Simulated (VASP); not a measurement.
# Y3Mg (Fm-3m) in VASP: notebook

Aim: see how the results for Y3Mg move with the level of theory and the settings. Levels: BLYP+D3(BJ), PBEsol+D3(BJ). Tasks: relaxation of cell and atoms.

Everything below comes from runs of VASP 6.6.1. Logs are shortened: lines on timing, memory, paths and dates and some standing lists are left out, and cuts for length are marked.

## Step 1: The cell of the first run

The structure is cubic, space group Fm-3m (No. 225). The conventional cell has a = 7.837 Å, b = 7.837 Å, c = 7.837 Å, α = 90.00°, β = 90.00°, γ = 90.00°. Within 4.5 Å of Y (site symmetry m-3m) lie 8 Y at 3.39 Å and 6 Mg at 3.92 Å. Within 4.5 Å of Y (site symmetry -43m) lie 10 Y at 3.39 to 3.92 Å and 4 Mg at 3.39 Å. Within 4.5 Å of Mg (site symmetry m-3m) lie 14 Y at 3.39 to 3.92 Å.

## Step 2: Relaxation of cell and atoms, BLYP+D3(BJ)

Contents of INCAR:

```
PREC = Accurate
ENCUT = 600
EDIFF = 1E-7
ISMEAR = 1
SIGMA = 0.1
LREAL = False
LASPH = True
NELM = 100
ALGO = Normal
ISIF = 3
LWAVE = False
LCHARG = False
GGA = B5
ALDAX = 1.0
AGGAX = 1.0
AGGAC = 1.0
ALDAC = 0.0
IVDW = 12
VDW_S6 = 1.0
VDW_S8 = 2.6996
VDW_A1 = 0.4298
VDW_A2 = 4.2359
IBRION = 2
NSW = 80
EDIFFG = -0.05
```

Contents of KPOINTS:

```
regular mesh
0
Gamma
  5 5 5
```

Contents of POSCAR:

```
Y3Mg
1.0
    0.0000000000      3.9185490000      3.9185490000
    3.9185490000      0.0000000000      3.9185490000
    3.9185490000      3.9185490000      0.0000000000
Y Mg
3 1
Direct
    0.5000000000      0.5000000000      0.5000000000
    0.2500000000      0.2500000000      0.2500000000
    0.7500000000      0.7500000000      0.7500000000
    0.0000000000      0.0000000000      0.0000000000
```

Potentials or basis: VASP PAW PBE potentials, release 64 (Y_sv, Mg).

Started as:

```
$ cat potpaw_PBE.64/Y_sv/POTCAR potpaw_PBE.64/Mg/POTCAR > POTCAR
$ mpirun -np 1 vasp_std > vasp.out
```

OUTCAR:

```text
PREC = Accurate
   ENCUT = 600
   EDIFF = 1E-7
   ISMEAR = 1
   LREAL = False
   LASPH = True
   NELM = 100
   ISIF = 3
   GGA = B5
   IVDW = 12
   IBRION = 2
   NSW = 80
   EDIFFG = -0.05
 IVDW          = 12

 ion  position               nearest neighbor table
   1  0.500  0.500  0.500-   2 3.39   2 3.39   2 3.39   2 3.39   3 3.39   3 3.39   3 3.39   3 3.39
                             4 3.92   4 3.92   4 3.92   4 3.92   4 3.92   4 3.92
   2  0.250  0.250  0.250-   4 3.39   4 3.39   4 3.39   1 3.39   4 3.39   1 3.39   1 3.39   1 3.39
                             3 3.92   3 3.92   3 3.92   3 3.92   3 3.92   3 3.92
   3  0.750  0.750  0.750-   1 3.39   1 3.39   1 3.39   1 3.39   4 3.39   4 3.39   4 3.39   4 3.39
                             2 3.92   2 3.92   2 3.92   2 3.92   2 3.92   2 3.92
   4  0.000  0.000  0.000-   3 3.39   3 3.39   3 3.39   2 3.39   3 3.39   2 3.39   2 3.39   2 3.39
                             1 3.92   1 3.92   1 3.92   1 3.92   1 3.92   1 3.92

  LATTYP: Found a face centered cubic cell.
 ALAT       =     7.8370980000

  Lattice vectors:

 A1 = (   0.0000000000,   3.9185490000,   3.9185490000)
 A2 = (   3.9185490000,   0.0000000000,   3.9185490000)
 A3 = (   3.9185490000,   3.9185490000,   0.0000000000)

Analysis of symmetry for initial positions (statically):
=====================================================================
 Subroutine PRICEL returns:
 Original cell was already a primitive cell.

 Routine SETGRP: Setting up the symmetry group for a
 face centered cubic supercell.

 Subroutine GETGRP returns: Found 48 space group operations
 (whereof 48 operations were pure point group operations)
 out of a pool of 48 trial point group operations.

The static configuration has the point symmetry O_h .

Analysis of symmetry for dynamics (positions and initial velocities):
=====================================================================
 Subroutine PRICEL returns:
 Original cell was already a primitive cell.

 Routine SETGRP: Setting up the symmetry group for a
 face centered cubic supercell.

 Subroutine GETGRP returns: Found 48 space group operations
 (whereof 48 operations were pure point group operations)
 out of a pool of 48 trial point group operations.

The dynamic configuration has the point symmetry O_h .

[... 150 lines left out ...]
  in kB     -35.41918   -35.41918   -35.41918    -0.00000     0.00000     0.00000
  external pressure =      -35.42 kB  Pullay stress =        0.00 kB

 VOLUME and BASIS-vectors are now :
 -----------------------------------------------------------------------------
  energy-cutoff  :      600.00
  volume of cell :      120.34
      direct lattice vectors                 reciprocal lattice vectors
     0.000000000  3.918549000  3.918549000    -0.127598251  0.127598251  0.127598251
     3.918549000  0.000000000  3.918549000     0.127598251 -0.127598251  0.127598251
     3.918549000  3.918549000  0.000000000     0.127598251  0.127598251 -0.127598251

 POSITION                                       TOTAL-FORCE (eV/Angst)
 -----------------------------------------------------------------------------------
      3.91855      3.91855      3.91855         0.000000     -0.000000      0.000000
      1.95927      1.95927      1.95927         0.000000      0.000000      0.000000
      5.87782      5.87782      5.87782        -0.000000     -0.000000     -0.000000
      0.00000      0.00000      0.00000         0.000000     -0.000000      0.000000
 -----------------------------------------------------------------------------------
    total drift:                               -0.000000      0.000000     -0.000000

  FREE ENERGIE OF THE ION-ELECTRON SYSTEM (eV)
  ---------------------------------------------------
  free  energy   TOTEN  =       -20.0563158016 eV

  energy  without entropy=      -20.0501334962  energy(sigma->0) =      -20.05425503

--------------------------------------- Ionic step        2  -------------------------------------------

 number of electron      35.0000001 magnetization

 Free energy of the ion-electron system (eV)
  ---------------------------------------------------
  ext. energy  EPLUGINS =         0.00000000
  ---------------------------------------------------
  free energy    TOTEN  =       -16.65860892 eV

  energy without entropy =      -16.65886618  energy(sigma->0) =      -16.65869467

 E-fermi :   4.0510     XC(G=0):  -9.1446

 val. band max:        4.0277730117   @ k =  -0.2000   0.2000   0.0000
 cond. band min:       4.0785330983   @ k =  -0.4000   0.2000   0.0000
 fundamental gap:      0.0507600866
 Fermi energy:         4.0509885314

 k-point     1 :       0.0000    0.0000    0.0000
  band No.  band energies     occupation
      1     -38.6741      2.00000
      2     -38.5448      2.00000
      3     -38.4970      2.00000
      4     -18.9065      2.00000
      5     -18.9065      2.00000
      6     -18.9065      2.00000
[... 229 lines left out ...]
     20       4.5223     -0.00000
     21       5.1635     -0.00000

------------------------ aborting loop because EDIFF is reached ----------------------------------------

 Edisp (eV)   -3.53238

 E8    (eV) :    -2.7846

  FORCE on cell =-STRESS in cart. coord.  units (eV):
  Direction    XX          YY          ZZ          XY          YZ          ZX
  --------------------------------------------------------------------------------------
  -------------------------------------------------------------------------------------
  Total      -0.01328    -0.01328    -0.01328     0.00000     0.00000     0.00000
  in kB      -0.19495    -0.19495    -0.19495     0.00000     0.00000     0.00000
  external pressure =       -0.19 kB  Pullay stress =        0.00 kB

 VOLUME and BASIS-vectors are now :
 -----------------------------------------------------------------------------
  energy-cutoff  :      600.00
  volume of cell :      109.12
      direct lattice vectors                 reciprocal lattice vectors
    -0.000000000  3.792821511  3.792821511    -0.131827980  0.131827980  0.131827980
     3.792821511  0.000000000  3.792821511     0.131827980 -0.131827980  0.131827980
     3.792821511  3.792821511  0.000000000     0.131827980  0.131827980 -0.131827980

 POSITION                                       TOTAL-FORCE (eV/Angst)
 -----------------------------------------------------------------------------------
      3.79282      3.79282      3.79282        -0.000000      0.000000     -0.000000
      1.89641      1.89641      1.89641         0.000000      0.000000     -0.000000
      5.68923      5.68923      5.68923        -0.000000     -0.000000      0.000000
      3.79282      7.58564      3.79282        -0.000000      0.000000     -0.000000
 -----------------------------------------------------------------------------------
    total drift:                               -0.000000      0.000000     -0.000000

  FREE ENERGIE OF THE ION-ELECTRON SYSTEM (eV)
  ---------------------------------------------------
  free  energy   TOTEN  =       -20.1909916689 eV

  energy  without entropy=      -20.1912489298  energy(sigma->0) =      -20.19107742

 reached required accuracy - stopping structural energy minimisation
```

OSZICAR:

```text
N       E                     dE             d eps       ncg     rms          rms(c)
DAV:   1     0.184758959330E+03    0.18476E+03   -0.18335E+04   420   0.168E+03
DAV:   2     0.289075938628E+01   -0.18187E+03   -0.17924E+03   455   0.367E+02
DAV:   3    -0.161089417835E+02   -0.19000E+02   -0.18475E+02   824   0.617E+01
[... 24 lines left out ...]
DAV:  10    -0.166586093334E+02   -0.31839E-05   -0.13122E-05   609   0.160E-02    0.130E-02
DAV:  11    -0.166586079679E+02    0.13655E-05   -0.13316E-05   482   0.326E-02    0.159E-02
DAV:  12    -0.166586091846E+02   -0.12168E-05   -0.29362E-06   506   0.130E-02    0.764E-03
DAV:  13    -0.166586088680E+02    0.31666E-06   -0.36368E-07   390   0.563E-03    0.482E-03
DAV:  14    -0.166586089199E+02   -0.51970E-07   -0.54327E-07   518   0.501E-03
   2 F= -.20190992E+02 E0= -.20191077E+02  d E =-.134676E+00
```

Wall time 3.6 min (1 thread of Intel Xeon 6975P-C, shared host); peak memory 0.38 GiB.

Results:

```
Free energy                            : -20.1910 eV
Relaxed volume                         : 27.28 Å³/atom
Relaxed cell                           : a = 5.364 Å, b = 5.364 Å, c = 5.364 Å, α = 60.00°, β = 60.00°, γ = 60.00°
Space group after relaxing (to 0.05 Å) : Fm-3m (No. 225)
Energy gained by relaxing              : 33.7 meV/atom
Ionic steps                            : 2
Pressure after relaxing                : 0.0 GPa
Dispersion energy per atom             : -0.883 eV
```

Step by step:
| step | energy change (eV) | largest force (eV/Å) | pressure (GPa) | volume (Å³) |
| --- | --- | --- | --- | --- |
| 1 | 0.0000 | 0.0000 | -3.54 | 120.34 |
| 2 | -0.1347 | 0.0000 | -0.02 | 109.12 |

Final structure:
```xyz
4
Lattice="0.0000 3.7928 3.7928 3.7928 0.0000 3.7928 3.7928 3.7928 0.0000" Properties=species:S:1:pos:R:3 pbc="T T T"
Y     3.7928    3.7928    3.7928
Y     1.8964    1.8964    1.8964
Y     5.6892    5.6892    5.6892
Mg    3.7928    7.5856    3.7928
```

Caveat: the PAW data sets were made with another functional, which shifts forces and pressure a little; pairwise dispersion overbinds metals, which lowers pressure and volume.

## Step 3: Relaxation of cell and atoms, PBEsol+D3(BJ)

Contents of INCAR:

```
PREC = Accurate
ENCUT = 600
EDIFF = 1E-7
ISMEAR = 1
SIGMA = 0.1
LREAL = F
LASPH = T
NELM = 80
ALGO = Normal
ISIF = 3
LWAVE = F
LCHARG = F
GGA = PS
IVDW = 12
IBRION = 2
NSW = 80
EDIFFG = -0.05
```

Contents of KPOINTS:

```
Automatic mesh
0
Gamma
  5 5 5
```

POSCAR is that of step 2.

Potentials or basis: VASP PAW PBE potentials, release 64 (Y_sv, Mg).

Started as:

```
$ cat potpaw_PBE.64/Y_sv/POTCAR potpaw_PBE.64/Mg/POTCAR > POTCAR
$ mpirun -np 1 vasp_std > vasp.out
```

Wall time 2.6 min (1 thread of Intel Xeon 6975P-C, shared host); peak memory 0.38 GiB.

Results (log left out):

| Property | Result |
| --- | --- |
| Free energy | -23.4847 eV |
| Relaxed volume | 27.02 Å³/atom |
| Relaxed cell | a = 5.347 Å, b = 5.347 Å, c = 5.347 Å, α = 60.00°, β = 60.00°, γ = 60.00° |
| Space group after relaxing (to 0.05 Å) | Fm-3m (No. 225) |
| Energy gained by relaxing | 40.8 meV/atom |
| Ionic steps | 2 |
| Pressure after relaxing | -0.1 GPa |
| Dispersion energy per atom | -0.395 eV |

The path:
```
step  energy change (eV)  largest force (eV/Å)  pressure (GPa)  volume (Å³)
   1              0.0000                0.0000           -3.88       120.34
   2             -0.1631                0.0000           -0.05       108.08
```

Final structure:
```yaml
crystal:
  lattice:
    - [0.00000, 3.78073, 3.78073]
    - [3.78073, 0.00000, 3.78073]
    - [3.78073, 3.78073, 0.00000]
  atoms:
    - { symbol: Y, position: [0.50000, 0.50000, 0.50000] }
    - { symbol: Y, position: [0.25000, 0.25000, 0.25000] }
    - { symbol: Y, position: [0.75000, 0.75000, 0.75000] }
    - { symbol: Mg, position: [0.00000, 0.00000, 0.00000] }
```

Levels at points of the mesh, in eV from the Fermi level:
| k point | band 13 | band 14 | band 15 | band 16 | band 17 | band 18 | band 19 | band 20 | band 21 |
| --- | --- | --- | --- | --- | --- | --- | --- | --- | --- |
| (0.00, 0.00, 0.00) | -5.51 | -1.30 | -1.30 | -0.84 | -0.84 | -0.84 | 0.50 | 0.50 | 0.50 |

Caveat: the PAW data sets were made with another functional, which shifts forces and pressure a little; pairwise dispersion overbinds metals, which lowers pressure and volume.
